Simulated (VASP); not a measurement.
# NbAl3N in VASP: further runs, part 2 of 2

VASP 6.6.1.

## Step 3: Single point, PBE

The input, INCAR:

```
PREC = Accurate ; ENCUT = 520
EDIFF = 1E-6 ; ISMEAR = 0
SIGMA = 0.1 ; LREAL = False
LASPH = True ; NELM = 120
ALGO = Normal ; ISIF = 2
LWAVE = False ; LCHARG = False
LDIPOL = True ; IDIPOL = 3
DIPOL = 0.5 0.5 0.303 ; GGA = PE
NBANDS = 38 ; GGA_COMPAT = False
NELMDL = -8
```

The input, KPOINTS:

```
regular mesh
0
Gamma
  6 6 1
```

The input, POSCAR:

```
NbAl3N
1.0
    5.1050443420      0.0000000000      0.0000000000
    2.1979512388      4.6076553783      0.0000000000
    0.0000000000      0.0000000000     22.1818332812
Al Nb N
6 2 2
Direct
    0.5000000000      0.0000000000      0.1803277461
    0.0000000000      0.5000000000      0.1803277461
    0.0000000000      0.0000000000      0.2417303516
    0.0000000000      0.5000000000      0.3077292631
    0.5000000000      0.0000000000      0.3077292631
    0.5000000000      0.5000000000      0.3688528886
    0.5000000000      0.5000000000      0.2417303516
    0.0000000000      0.0000000000      0.3613157758
    0.0692963786      0.2500000000      0.4193446576
    0.4307036214      0.2500000000      0.4193446576
```

Potentials or basis: VASP PAW PBE potentials, release 64 (Al, Nb_sv, N).

On the command line:

```
> cat potpaw_PBE.64/Al/POTCAR potpaw_PBE.64/Nb_sv/POTCAR potpaw_PBE.64/N/POTCAR > POTCAR
> mpirun -np 1 vasp_std > vasp.out
```

OUTCAR:

```text
PREC = Accurate
   ENCUT = 520
   EDIFF = 1E-6
   ISMEAR = 0
   LREAL = False
   LASPH = True
   NELM = 120
   ISIF = 2
   GGA = PE
   NELMDL = -8

 ion  position               nearest neighbor table
   1  0.500  0.000  0.180-   2 2.72   2 2.72   5 2.83   7 2.89   7 2.89   3 2.89   3 2.89
   2  0.000  0.500  0.180-   1 2.72   1 2.72   4 2.83   3 2.89   3 2.89   7 2.89   7 2.89
   3  0.000  0.000  0.242-   8 2.65   7 2.72   7 2.72   2 2.89   2 2.89   1 2.89   1 2.89   4 2.94
                             4 2.94   5 2.94   5 2.94
   4  0.000  0.500  0.308-   5 2.72   5 2.72   8 2.82   8 2.82   2 2.83   6 2.89   6 2.89   3 2.94
                             3 2.94   7 2.94   7 2.94
   5  0.500  0.000  0.308-   4 2.72   4 2.72   8 2.82   8 2.82   1 2.83   6 2.89   6 2.89   7 2.94
                             7 2.94   3 2.94   3 2.94
[... 1052 lines left out ...]
  volume of cell :      521.77
      direct lattice vectors                 reciprocal lattice vectors
     5.105044342  0.000000000  0.000000000     0.195884684 -0.093441230  0.000000000
     2.197951239  4.607655378  0.000000000     0.000000000  0.217030120  0.000000000
     0.000000000  0.000000000 22.181833281     0.000000000  0.000000000  0.045081937

 POSITION                                       TOTAL-FORCE (eV/Angst)
 -----------------------------------------------------------------------------------
      2.55252      0.00000      4.00000         0.036555     -0.037827      0.717711
      1.09898      2.30383      4.00000         0.032381      0.042128      0.643455
      0.00000      0.00000      5.36202         0.209034      0.105111     -1.365714
      1.09898      2.30383      6.82600        -0.185891     -0.425975     -0.313777
      2.55252      0.00000      6.82600        -0.183864      0.076901      0.121274
      3.65150      2.30383      8.18183         0.078829      0.369531      0.090628
      3.65150      2.30383      5.36202        -0.181903     -0.126351      0.267468
      0.00000      0.00000      8.01465         0.113633      1.068321      1.622223
      0.90325      1.15191      9.30183         2.299150     -0.517108     -1.485959
      2.74825      1.15191      9.30183        -2.217923     -0.554731     -0.297308
 -----------------------------------------------------------------------------------
    total drift:                                0.000020      0.000087     -0.000576

  FREE ENERGIE OF THE ION-ELECTRON SYSTEM (eV)
  ---------------------------------------------------
  free  energy   TOTEN  =       -53.8539524106 eV

  energy  without entropy=      -53.8104785878  energy(sigma->0) =      -53.83221550

 vacuum level on the upper side and lower side of the slab         4.941         2.653
```

OSZICAR:

```text
N       E                     dE             d eps       ncg     rms          rms(c)
DAV:   1     0.367745934387E+03    0.36775E+03   -0.23005E+04  1832   0.110E+03
DAV:   2    -0.231770985644E+01   -0.37006E+03   -0.35808E+03  2050   0.297E+02
DAV:   3    -0.547631817738E+02   -0.52445E+02   -0.51000E+02  2416   0.958E+01
[... 23 lines left out ...]
DAV:  27    -0.538539372717E+02   -0.14347E-04   -0.74658E-07  1378   0.339E-03    0.584E-04
DAV:  28    -0.538539444859E+02   -0.72142E-05   -0.29023E-07  1288   0.269E-03    0.305E-04
DAV:  29    -0.538539493678E+02   -0.48819E-05   -0.28290E-07  1344   0.233E-03    0.215E-04
DAV:  30    -0.538539514957E+02   -0.21279E-05   -0.11152E-07  1176   0.199E-03    0.145E-04
DAV:  31    -0.538539524106E+02   -0.91490E-06   -0.83137E-08  1112   0.147E-03
   1 F= -.53853952E+02 E0= -.53832215E+02  d E =-.434738E-01
```

stdout:

```text
POSCAR found type information on POSCAR AlNbN
 POSCAR found :  3 types and      10 ions
 scaLAPACK will be used
 LDA part: xc-table for (Slater+PW92), standard interpolation
 POSCAR, INCAR and KPOINTS ok, starting setup
 FFT: planning ... GRIDC
 FFT: planning ... GRID_SOFT
 FFT: planning ... GRID
 WAVECAR not read
 entering main loop
```

It took 24 min on 1 thread of Oxide Virtual Turin-like, shared host; peak memory 0.72 GiB.

Results:

| Item | Value |
| --- | --- |
| Free energy | -53.8540 eV |
| Largest force | 2.786 eV/Å |
| Band gap on the k mesh | zero (bands 27 and 28 overlap by 0.28 eV) |

Forces in eV/Å, atoms in the order of the input:
```
Al   0.037 -0.038  0.718
Al   0.032  0.042  0.643
Al   0.209  0.105 -1.366
Al  -0.186 -0.426 -0.314
Al  -0.184  0.077  0.121
Al   0.079  0.370  0.091
Nb  -0.182 -0.126  0.267
Nb   0.114  1.068  1.622
N    2.299 -0.517 -1.486
N   -2.218 -0.555 -0.297
```

## Step 4: Single point, PBE

The input, INCAR:

```
ALGO = Normal ; DIPOL = 0.5 0.5 0.309
EDIFF = 1E-6 ; ENCUT = 520
GGA = PE ; GGA_COMPAT = F
IDIPOL = 3 ; ISIF = 2
ISMEAR = 0 ; LASPH = T
LCHARG = F ; LDIPOL = T
LREAL = F ; LWAVE = F
NBANDS = 38 ; NELM = 120
NELMDL = -8 ; PREC = Accurate
SIGMA = 0.1
```

The input, KPOINTS:

```
k-points
0
Gamma
  6 6 1
```

Edit POSCAR of step 3 so:

```diff
@@ -16,3 +16,3 @@
     0.0000000000      0.0000000000      0.3613157758
-    0.0692963786      0.2500000000      0.4193446576
-    0.4307036214      0.2500000000      0.4193446576
+    0.0692963786      0.2500000000      0.4481970969
+    0.4307036214      0.2500000000      0.4481970969
```

On the command line:

```
> cat potpaw_PBE.64/Al/POTCAR potpaw_PBE.64/Nb_sv/POTCAR potpaw_PBE.64/N/POTCAR > POTCAR
> mpirun -np 1 vasp_std > vasp.out
```

Wall time 27 min (1 thread of Oxide Virtual Turin-like, shared host); peak memory 0.74 GiB.

The run converged. Its results:

| Property | Result |
| --- | --- |
| Free energy | -51.5857 eV |
| Largest force | 5.084 eV/Å |
| Band gap on the k mesh | zero (bands 27 and 28 overlap by 0.29 eV) |

Forces in eV/Å, atoms in the order of the input:
```
Al   0.024 -0.030  0.828
Al   0.005  0.043  0.787
Al   0.123  0.034 -1.139
Al  -0.149 -0.109 -0.091
Al  -0.017 -0.074  0.001
Al  -0.615 -0.753  1.409
Nb  -0.118 -0.113 -0.284
Nb   0.994  1.393  2.651
N    4.325 -1.141 -2.417
N   -4.572  0.751 -1.744
```

Levels at points of the mesh, in eV from the Fermi level:
| k point | band 24 | band 25 | band 26 | band 27 | band 28 | band 29 | band 30 | band 31 |
| --- | --- | --- | --- | --- | --- | --- | --- | --- |
| (0.00, 0.00, 0.00) | -1.01 | -0.76 | -0.53 | -0.43 | -0.16 | 0.28 | 0.80 | 1.42 |
| (0.50, 0.00, 0.00) | -0.88 | -0.69 | -0.44 | -0.13 | -0.02 | 0.53 | 0.77 | 0.83 |
| (0.00, 0.50, 0.00) | -0.65 | -0.61 | -0.45 | 0.08 | 0.45 | 0.54 | 0.69 | 0.79 |
| (0.50, 0.50, 0.00) | -0.94 | -0.59 | -0.30 | 0.10 | 0.27 | 0.49 | 0.59 | 0.95 |

## Step 5: The runs side by side

| cell | gap on the mesh (eV) | largest force (eV/Å) |
| --- | --- | --- |
| as given, atomic positions A | none | 13.45 |
| as given, atomic positions B | none | 2.79 |
| as given, atomic positions C | none | 5.08 |

Alike in all rows: task single point; level PBE; potentials or basis VASP PAW PBE potentials, release 64 (Al, Nb_sv, N); no spin polarisation; k mesh 6 × 6 × 1; cutoff (eV) 520; smearing gaussian 0.1 eV.

Absolute energies hang on the potentials; compare differences alone.
